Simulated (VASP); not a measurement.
# CaCo2As2: cell size against the level of theory

How close do the usual functionals, with and without dispersion, come to the cell of CaCo2As2? The levels: LDA, PBEsol, r2SCAN, r2SCAN + rVV10, BLYP + D3(BJ), optB88-vdW and AM05. The start is a computed cell from the Materials Project.

Method: LDA, spin-polarised from a ferromagnetic start; plane waves and PAW (Ca_sv, Co, As), in the first sound run; inputs show where later runs differ, in VASP 6.6.1.

**What experiment says.**

“Crystallographic, Electronic, Thermal and Magnetic Properties of Single-Crystal SrCo2As2” (2013, arxiv:1306.5222) quotes from earlier work for CaCo2As2, ThCr2Si2-type collapsed tetragonal (bulk crystal): lattice constant c 10.2732 ± 0.0006 Å [literature value quoted in a comparison table; measurement temperature not stated].

Report form: the programs' logs are mostly left out.

### 1. The starting structure

The structure is tetragonal, space group I4/mmm (No. 139). The conventional cell has a = 4.009 Å, b = 4.009 Å, c = 10.094 Å, α = 90.00°, β = 90.00°, γ = 90.00°. Nearest to Ca lie 10 As at 3.15 to 3.67 Å and 8 Co at 3.22 Å. Co has 4 As at 2.31 Å and 4 Co at 2.83 Å and 4 Ca at 3.22 Å nearest. Nearest to As lie 4 Co at 2.31 Å and 5 As at 2.76 to 3.64 Å and 5 Ca at 3.15 to 3.67 Å. Farther neighbours are not listed.

As a file:

```
Ca Co As
1.0
    -2.00436    2.00436    5.04701
     2.00436   -2.00436    5.04701
     2.00436    2.00436   -5.04701
Ca Co As
1 2 2
Cartesian
  0.0000 0.0000 0.0000
  0.0000 2.0044 2.5235
  2.0044 0.0000 2.5235
  0.0000 0.0000 3.6690
  0.0000 0.0000 6.4250
```

### 2. Magnetic order: ferromagnetic

The properties of a magnet depend on its order, so a few collinear patterns are compared first on the cell as listed, beginning with all moments parallel. LDA, the lowest rung, knows the local density alone.

INCAR reads:

```
SYSTEM = CaCo2As2
PREC = Accurate
ENCUT = 400
EDIFF = 1E-06
NELM = 100
ISMEAR = -1
SIGMA = 0.05
LREAL = .FALSE.
ALGO = Normal
GGA = CA
NBANDS = 30
ISPIN = 2
MAGMOM = 0 2 2 0 0
LASPH = .TRUE.
LMAXMIX = 4
LORBIT = 11
LWAVE = .FALSE.
LCHARG = .FALSE.
KPAR = 8
ISIF = 2
```

POSCAR reads:

```
CaCo2As2
1.0
   -2.0043614094      2.0043614094      5.0470084001
    2.0043614094     -2.0043614094      5.0470084001
    2.0043614094      2.0043614094     -5.0470084001
Ca Co As
1 2 2
Direct
    0.0000000000      0.0000000000      0.0000000000
    0.7500000000      0.2500000000      0.5000000000
    0.2500000000      0.7500000000      0.5000000000
    0.3634838400      0.3634838400      0.0000000000
    0.6365161600      0.6365161600      0.0000000000
```

KPOINTS reads:

```
Automatic mesh
0
Gamma
8 8 8
0 0 0
```

Potentials, in the order of the species: Ca_sv, Co and As (PBE family, release 64).

The run is started by

```console
$ mpirun -np 8 vasp_std
```

Run time: 73 s. Hardware: 8 MPI ranks of Intel Xeon Platinum 8375C at 2.90GHz (Ice Lake), shared host; peak memory 2.6 GiB.

The PAW data sets were made with PBE, though LDA sets exist; this is a small mismatch. At this level the cell is under a tension of 5.9 GPa, so at these settings it is away from equilibrium.

Numbers from this step:

- SCF cycles: 14
- electrons: 38
- bands: 30
- irreducible k-points: 59
- symmetry operations: 16
- free energy (TOTEN): -32.86 eV
- energy at zero smearing: -32.85 eV
- Fermi energy: 6.966 eV
- pressure: -5.873 GPa
- moment of the cell, from the last line of the log: 1.215 μB
- metallic: yes

Spin moment in the PAW sphere by atom:

```tsv
atom	spin moment in the PAW sphere (μB)
Ca1	0.008
Co2	0.585
Co3	0.585
As4	0.006
As5	0.006
```

The run ends ferromagnetic with a largest moment of 0.58 μB, and the mesh shows no gap.

### 3. Magnetic order: antiferromagnetic within the cell

This step: LDA, spin-polarised from an antiferromagnetic start; plane waves and PAW (Ca_sv, Co, As) (VASP 6.6.1).

Next, a pattern with opposite moments.

Edit INCAR of step 2 so:

```diff
@@ -10,5 +10,5 @@
 GGA = CA
-NBANDS = 30
+NBANDS = 27
 ISPIN = 2
-MAGMOM = 0 2 2 0 0
+MAGMOM = 0 2 -2 0 0
 LASPH = .TRUE.
```

POSCAR is that of step 2.

KPOINTS is that of step 2.

The run is started by

```console
$ mpirun -np 8 vasp_std
```

It took 77 s on 8 MPI ranks; peak memory 2.6 GiB; 10 min of CPU time.

At this level the cell is under a tension of 6.3 GPa, so at these settings it is away from equilibrium.

This step gave:

* SCF cycles: 15
* bands: 27
* free energy (TOTEN): -32.83 eV
* energy at zero smearing: -32.80 eV
* Fermi energy: 6.969 eV
* pressure: -6.294 GPa

Spin moment in the PAW sphere by atom:

```tsv
atom	spin moment in the PAW sphere (μB)
Ca1	0.0000
Co2	0.0010
Co3	-0.0010
As4	0.0000
As5	0.0000
```

Force by atom:

```tsv
atom	x (eV/Å)	y (eV/Å)	z (eV/Å)	size
Ca1	0.000	0.000	0.000	0.000
Co2	0.000	0.000	0.000	0.000
Co3	0.000	0.000	0.000	0.000
As4	0.000	0.000	-0.115	0.115
As5	0.000	0.000	0.115	0.115
```

The energy lies +9.8 meV an atom from the first pattern. The moments fall under 0.1 μB, and the mesh shows no gap.

### 4. Magnetic order: antiferromagnetic, q = (0, 0, 1/2)

System of this step: CaCo2As2. The structure is tetragonal, space group I4/mmm (No. 139). Conventional cell: a = 4.009 Å, b = 4.009 Å, c = 10.094 Å, α = 90.00°, β = 90.00°, γ = 90.00°. Nearest to Ca lie 10 As at 3.15 to 3.67 Å and 8 Co at 3.22 Å. Co has 4 As at 2.31 Å and 4 Co at 2.83 Å and 4 Ca at 3.22 Å nearest. Nearest to As lie 4 Co at 2.31 Å and 5 As at 2.76 to 3.64 Å and 5 Ca at 3.15 to 3.67 Å. Farther neighbours are not listed.

Next, a pattern with opposite moments, which needs a doubled cell; q is given in the reciprocal vectors of the primitive cell.

Edit INCAR of step 3 so:

```diff
@@ -10,5 +10,5 @@
 GGA = CA
-NBANDS = 27
+NBANDS = 53
 ISPIN = 2
-MAGMOM = 0 2 -2 0 0
+MAGMOM = 0 0 2 -2 2 -2 0 0 0 0
 LASPH = .TRUE.
```

POSCAR reads:

```
CaCo2As2
1.0
   -2.0043614094      2.0043614094      5.0470084001
    2.0043614094     -2.0043614094      5.0470084001
    4.0087228188      4.0087228188    -10.0940168002
Ca Co As
2 4 4
Direct
    0.0000000000      0.0000000000      0.0000000000
    0.0000000000      0.0000000000      0.5000000000
    0.7500000000      0.2500000000      0.2500000000
    0.7500000000      0.2500000000      0.7500000000
    0.2500000000      0.7500000000      0.2500000000
    0.2500000000      0.7500000000      0.7500000000
    0.3634838400      0.3634838400      0.0000000000
    0.3634838400      0.3634838400      0.5000000000
    0.6365161600      0.6365161600      0.0000000000
    0.6365161600      0.6365161600      0.5000000000
```

KPOINTS reads:

```
Automatic mesh
0
Gamma
6 6 6
0 0 0
```

The run is started by

```console
$ mpirun -np 8 vasp_std
```

Wall time 5.2 min (8 MPI ranks); peak memory 5 GiB; 41 min of CPU time.

At this level the cell is under a tension of 6.2 GPa, so at these settings it is away from equilibrium.

This step gave:

| Item | Value |
| --- | --- |
| SCF cycles | 17 |
| electrons | 76 |
| bands | 53 |
| irreducible k-points | 52 |
| symmetry operations | 8 |
| free energy (TOTEN) | -65.6551 eV |
| energy at zero smearing | -65.6086 eV |
| Fermi energy | 6.981 eV |
| pressure | -6.162 GPa |

Spin moment in the PAW sphere by atom:

```tsv
atom	spin moment in the PAW sphere (μB)
Ca1	0.000
Ca2	0.000
Co3	0.303
Co4	-0.303
Co5	0.303
Co6	-0.303
As7	0.000
As8	0.000
As9	0.000
As10	0.000
```

Force by atom:

```tsv
atom	x (eV/Å)	y (eV/Å)	z (eV/Å)	size
Ca1	0.000	0.000	0.000	0.000
Ca2	0.000	0.000	0.000	0.000
Co3	0.000	0.000	0.000	0.000
Co4	0.000	0.000	0.000	0.000
Co5	0.000	0.000	0.000	0.000
Co6	0.000	0.000	0.000	0.000
As7	0.000	0.000	-0.103	0.103
As8	0.000	0.000	-0.103	0.103
As9	0.000	0.000	0.103	0.103
As10	0.000	0.000	0.103	0.103
```

The energy lies +9.2 meV an atom from the first pattern. The run ends antiferromagnetic with a largest moment of 0.30 μB, and the mesh shows no gap.

### 5. Magnetic order: antiferromagnetic, q = (1/2, 1/2, 1/2)

INCAR is that of step 4.

POSCAR reads:

```
CaCo2As2
1.0
   -4.0087228188      4.0087228188     10.0940168002
    0.0000000000      0.0000000000     10.0940168002
    0.0000000000      4.0087228188      0.0000000000
Ca Co As
2 4 4
Direct
    0.0000000000      0.0000000000      0.0000000000
    0.5000000000      0.0000000000      0.0000000000
    0.0000000000      0.2500000000      0.5000000000
    0.5000000000      0.2500000000      0.5000000000
    0.5000000000      0.7500000000      0.5000000000
    0.0000000000      0.7500000000      0.5000000000
    0.0000000000      0.3634838400      0.0000000000
    0.5000000000      0.3634838400      0.0000000000
    0.0000000000      0.6365161600      0.0000000000
    0.5000000000      0.6365161600      0.0000000000
```

KPOINTS reads:

```
Automatic mesh
0
Gamma
8 8 8
0 0 0
```

The run is started by

```console
$ mpirun -np 8 vasp_std
```

Run time: 7.6 min. Hardware: 8 MPI ranks; peak memory 6.4 GiB.

At this level the cell is under a tension of 6.0 GPa, so at these settings it is away from equilibrium.

This step gave:

| Quantity | Value |
| --- | --- |
| SCF cycles | 15 |
| irreducible k-points | 75 |
| symmetry operations | 16 |
| free energy (TOTEN) | -65.7203 eV |
| energy at zero smearing | -65.6935 eV |
| Fermi energy | 6.967 eV |
| pressure | -6.019 GPa |

Spin moment in the PAW sphere by atom:

```tsv
atom	spin moment in the PAW sphere (μB)
Ca1	0.000
Ca2	0.000
Co3	0.556
Co4	-0.556
Co5	0.556
Co6	-0.556
As7	0.006
As8	-0.006
As9	-0.006
As10	0.006
```

The energy lies +0.8 meV an atom from the first pattern. The run ends antiferromagnetic with a largest moment of 0.56 μB, and the mesh shows no gap.

### 6. Magnetic order: antiferromagnetic, q = (1/2, 0, 0)

INCAR is that of step 5.

POSCAR reads:

```
CaCo2As2
1.0
   -4.0087228188      4.0087228188     10.0940168002
    2.0043614094     -2.0043614094      5.0470084001
    2.0043614094      2.0043614094     -5.0470084001
Ca Co As
2 4 4
Direct
    0.0000000000      0.0000000000      0.0000000000
    0.5000000000      0.0000000000      0.0000000000
    0.3750000000      0.2500000000      0.5000000000
    0.8750000000      0.2500000000      0.5000000000
    0.1250000000      0.7500000000      0.5000000000
    0.6250000000      0.7500000000      0.5000000000
    0.1817419200      0.3634838400      0.0000000000
    0.6817419200      0.3634838400      0.0000000000
    0.3182580800      0.6365161600      0.0000000000
    0.8182580800      0.6365161600      0.0000000000
```

KPOINTS is that of step 5.

The run is started by

```console
$ mpirun -np 8 vasp_std
```

It took 15 min on 8 MPI ranks; peak memory 9.9 GiB; 2 h of CPU time.

This step gave:

```yaml
scf_cycles: 20
irreducible_k_points: 150
symmetry_operations: 4
free_energy_toten: -65.6530 eV
energy_at_zero_smearing: -65.6011 eV
fermi_energy: 6.970 eV
pressure: -6.308 GPa
```

The spin moment in the PAW sphere vanishes on all atoms.

Force by atom:

```tsv
atom	x (eV/Å)	y (eV/Å)	z (eV/Å)	size
Ca1	0.000	0.000	0.000	0.000
Ca2	0.000	0.000	0.000	0.000
Co3	0.000	0.000	0.007	0.007
Co4	0.000	0.000	0.007	0.007
Co5	0.000	0.000	-0.007	0.007
Co6	0.000	0.000	-0.007	0.007
As7	0.000	0.000	-0.120	0.120
As8	0.000	0.000	-0.120	0.120
As9	0.000	0.000	0.120	0.120
As10	0.000	0.000	0.120	0.120
```

The energy lies +10.0 meV an atom from the first pattern. The moments fall under 0.1 μB, and the mesh shows no gap.

### 7. The orders side by side

This step: collinear orders at LDA; plane waves and PAW (VASP 6.6.1).

This step runs nothing: it gathers the runs above.

Patterns, by row:

```tsv
start	atoms	energy less that of the first (meV/atom)	largest site moment (μB)	end state
ferromagnetic	5	0	0.58	ferromagnetic
antiferromagnetic within the cell	5	9.8	0	non-magnetic
antiferromagnetic, q = (0, 0, 1/2)	10	9.2	0.3	antiferromagnetic
antiferromagnetic, q = (1/2, 1/2, 1/2)	10	0.8	0.56	antiferromagnetic
antiferromagnetic, q = (1/2, 0, 0)	10	10	0	non-magnetic
```

The session goes on in the lowest magnetic state found: ferromagnetic. The next one lies 0.8 meV an atom higher. Differences this small don't decide the order on unrelaxed cells.

### 8. Relaxation with LDA

This step: LDA, spin-polarised from a ferromagnetic start; plane waves and PAW (Ca_sv, Co, As) (VASP 6.6.1).

System of this step: CaCo2As2. The structure is tetragonal, space group I4/mmm (No. 139). The conventional cell has a = 4.009 Å, b = 4.009 Å, c = 10.094 Å, α = 90.00°, β = 90.00°, γ = 90.00°. Nearest to Ca lie 10 As at 3.15 to 3.67 Å and 8 Co at 3.22 Å. Nearest to Co lie 4 As at 2.31 Å and 4 Co at 2.83 Å and 4 Ca at 3.22 Å. Nearest to As lie 4 Co at 2.31 Å and 5 As at 2.76 to 3.64 Å and 5 Ca at 3.15 to 3.67 Å. Farther neighbours are not listed.

Properties are meant for the cell that this level of theory prefers, so cell and atoms are relaxed first (ISIF = 3) until forces and stress are small; EDIFFG sets the threshold.

INCAR reads:

```
SYSTEM = CaCo2As2
PREC = Accurate
ENCUT = 520
EDIFF = 1E-06
NELM = 100
ISMEAR = -1
SIGMA = 0.05
LREAL = .FALSE.
ALGO = Normal
GGA = CA
NBANDS = 28
ISPIN = 2
MAGMOM = 0.01 0.58 0.58 0.01 0.01
LASPH = .TRUE.
LMAXMIX = 4
LORBIT = 11
LWAVE = .FALSE.
LCHARG = .FALSE.
KPAR = 8
IBRION = 2
NSW = 60
ISIF = 3
EDIFFG = -0.01
```

POSCAR reads:

```
CaCo2As2
1.0
   -2.0043614094      2.0043614094      5.0470084001
    2.0043614094     -2.0043614094      5.0470084001
    2.0043614094      2.0043614094     -5.0470084001
Ca Co As
1 2 2
Direct
    0.0000000000      0.0000000000      0.0000000000
    0.7500000000      0.2500000000      0.5000000000
    0.2500000000      0.7500000000      0.5000000000
    0.3634838400      0.3634838400      0.0000000000
    0.6365161600      0.6365161600      0.0000000000
```

KPOINTS is that of step 6.

The run is started by

```console
$ mpirun -np 8 vasp_std
```

The job ended after 9.5 min (8 MPI ranks; peak memory 3.7 GiB; 76 min of CPU time).

The magnetic order is the lowest of the few collinear ones that converged above; longer or canted patterns were not tried. The run keeps the 16 symmetry operations of its start, so it cannot find a distortion of lower symmetry.

Step by step:

```tsv
step	energy less that of the first step (eV)	largest force (eV/Å)	pressure (GPa)	volume (Å³)
1	0.0000	0.0408	-5.76	81.10
2	-0.0241	0.9115	5.75	74.44
3	-0.0745	0.4499	0.06	77.32
4	-0.0888	0.2215	-0.01	76.87
5	-0.0936	0.0118	-0.01	76.44
6	-0.0936	0.0210	0.01	76.43
7	-0.0939	0.0110	0.06	76.42
8	-0.0940	0.0016	0.12	76.41
9	-0.0940	0.0204	-0.14	76.59
10	-0.0940	0.0091	-0.06	76.50
```

```tsv
conventional cell, symmetrised	before	after	change
a (Å)	4.009	3.903	-2.6 %
b (Å)	4.009	3.903	-2.6 %
c (Å)	10.094	10.042	-0.5 %
volume (Å³/atom)	16.22	15.30	-5.7 %
```

The atoms that moved most (Å, as changes of fractional coordinates times the final cell):

```tsv
atom	dx	dy	dz	length
As4	0.000	0.000	0.038	0.038
As5	0.000	0.000	-0.038	0.038
```

The relaxed structure:

```cif
data_structure
_symmetry_space_group_name_H-M 'P 1'
_symmetry_Int_Tables_number 1
_cell_length_a 5.7298
_cell_length_b 5.7298
_cell_length_c 5.7298
_cell_angle_alpha 140.172
_cell_angle_beta 140.172
_cell_angle_gamma 57.592
_cell_volume 76.50
loop_
_atom_site_label
_atom_site_type_symbol
_atom_site_fract_x
_atom_site_fract_y
_atom_site_fract_z
_atom_site_occupancy
Ca1 Ca 0.00000 0.00000 0.00000 1
Co2 Co 0.75000 0.25000 0.50000 1
Co3 Co 0.25000 0.75000 0.50000 1
As4 As 0.36725 0.36725 0.00000 1
As5 As 0.63275 0.63275 0.00000 1
```

This step gave:

```yaml
electrons: 38
bands: 28
irreducible_k_points: 59
symmetry_operations: 16
free_energy_toten: -32.95 eV
energy_at_zero_smearing: -32.94 eV
fermi_energy: 7.572 eV
pressure: -0.06170 GPa
moment_of_the_cell_from_the_last_line_of_the_log: 1.020 μB
scf_cycles_over_all_ionic_steps: 83
```

Spin moment in the PAW sphere by atom:

```tsv
atom	spin moment in the PAW sphere (μB)
Ca1	0.008
Co2	0.491
Co3	0.491
As4	0.006
As5	0.006
```

It ends with a largest force of 0.009 eV/Å and a pressure of -0.06 GPa. The conventional cell has a = 3.903 and c = 10.042 Å. The largest moment is 0.49 μB.

### 9. Relaxation with PBEsol

This step: PBEsol, spin-polarised from a ferromagnetic start; plane waves and PAW (Ca_sv, Co, As) (VASP 6.6.1).

PBEsol restores the gradient expansion of exchange and is tuned for the cells of solids.

Edit INCAR of step 8 so:

```diff
@@ -9,3 +9,3 @@
 ALGO = Normal
-GGA = CA
+GGA = PS
 NBANDS = 28
```

POSCAR is that of step 8.

KPOINTS is that of step 8.

The run is started by

```console
$ mpirun -np 8 vasp_std
```

Run time: 8 min. Hardware: 8 MPI ranks; peak memory 4.7 GiB; 64 min of CPU time.

The PAW data sets were made with PBE, which is usual practice but a small mismatch for other functionals.

Relaxation path:

```tsv
step	energy less that of the first step (eV)	largest force (eV/Å)	pressure (GPa)	volume (Å³)
1	0.0000	0.1448	-2.25	81.10
2	-0.0132	0.3712	1.47	78.46
3	-0.0158	0.3056	0.39	79.19
4	-0.0224	0.1034	0.19	78.95
5	-0.0232	0.0016	0.12	78.82
6	-0.0233	0.0100	-0.08	78.97
7	-0.0233	0.0070	-0.05	78.92
```

```tsv
conventional cell, symmetrised	before	after	change
a (Å)	4.009	3.957	-1.3 %
b (Å)	4.009	3.957	-1.3 %
c (Å)	10.094	10.080	-0.1 %
volume (Å³/atom)	16.22	15.78	-2.7 %
```

The atoms that moved most (Å, as changes of fractional coordinates times the final cell):

```tsv
atom	dx	dy	dz	length
As4	0.000	0.000	0.029	0.029
As5	0.000	0.000	-0.029	0.029
```

Final coordinates:

```xyz
5
Lattice="-1.9785 1.9785 5.0399 1.9785 -1.9785 5.0399 1.9785 1.9785 -5.0399" Properties=species:S:1:pos:R:3 pbc="T T T"
Ca    0.0000    0.0000    0.0000
Co    0.0000    1.9785    2.5200
Co    1.9785    0.0000    2.5200
As    0.0000    0.0000    3.6924
As    0.0000    0.0000    6.3875
```

Numbers from this step:

| Item | Value |
| --- | --- |
| free energy (TOTEN) | -31.11 eV |
| energy at zero smearing | -31.10 eV |
| Fermi energy | 7.401 eV |
| pressure | -0.05440 GPa |
| moment of the cell, from the last line of the log | 1.238 μB |
| SCF cycles over all ionic steps | 61 |

Spin moment in the PAW sphere by atom:

```tsv
atom	spin moment in the PAW sphere (μB)
Ca1	0.007
Co2	0.607
Co3	0.607
As4	0.005
As5	0.005
```

It ends at 15.78 Å³/atom, -2.7 % from the start, with -0.05 GPa left. The conventional cell has a = 3.957 and c = 10.080 Å. The largest moment is 0.61 μB.

### 10. Relaxation with r2SCAN

This step: r2SCAN, spin-polarised from a ferromagnetic start; plane waves and PAW (Ca_sv, Co, As) (VASP 6.6.1).

r2SCAN adds the kinetic-energy density, costs more than a GGA and is run with LASPH.

Edit INCAR of step 9 so:

```diff
@@ -9,3 +9,4 @@
 ALGO = Normal
-GGA = PS
+METAGGA = R2SCAN
+LASPH = .TRUE.
 NBANDS = 28
@@ -13,3 +14,2 @@
 MAGMOM = 0.01 0.58 0.58 0.01 0.01
-LASPH = .TRUE.
 LMAXMIX = 4
```

POSCAR is that of step 9.

KPOINTS is that of step 9.

The run is started by

```console
$ mpirun -np 8 vasp_std
```

It took 11 min on 8 MPI ranks; peak memory 4.9 GiB.

Little changed from the start: no atom moved by 0.005 Å and no cell edge by 0.1 %.

It ends at 16.24 Å³/atom, +0.1 % from the start, with -0.05 GPa left. The conventional cell has a = 4.010 and c = 10.098 Å. The largest moment is 0.86 μB.

### 11. Relaxation with r2SCAN + rVV10

This step: r2SCAN with rVV10, spin-polarised from a ferromagnetic start; plane waves and PAW (Ca_sv, Co, As) (VASP 6.6.1).

LUSE_VDW switches on a nonlocal correlation term for dispersion.

Edit INCAR of step 10 so:

```diff
@@ -10,2 +10,6 @@
 METAGGA = R2SCAN
+LUSE_VDW = .TRUE.
+IVDW_NL = 2
+BPARAM = 11.95
+CPARAM = 0.0093
 LASPH = .TRUE.
```

POSCAR is that of step 10.

KPOINTS is that of step 10.

The run is started by

```console
$ mpirun -np 8 vasp_std
```

Elapsed: 38 min, on 8 MPI ranks; peak memory 8.1 GiB.

[end of part 1 of 2]

[Lines on the potential files, build, host, timing and source positions are cut from VASP's logs without a mark.]

[Logs are printed without paths, hosts, clocks, repeated set-up lines and the standing remarks that a program may print on its own settings, such as how far it seeks lower states.]

[Hosts, paths, dates, database ids (printed as entryN), source tags and the programs' standing remarks are cut or masked in the printed files.]

[A measured line is paired with the nearest computed mode of its activity, which favours agreement.]

[In band tables of VASP the shares of atoms and orbitals are scaled to a sum of 1 inside the atoms' spheres.]
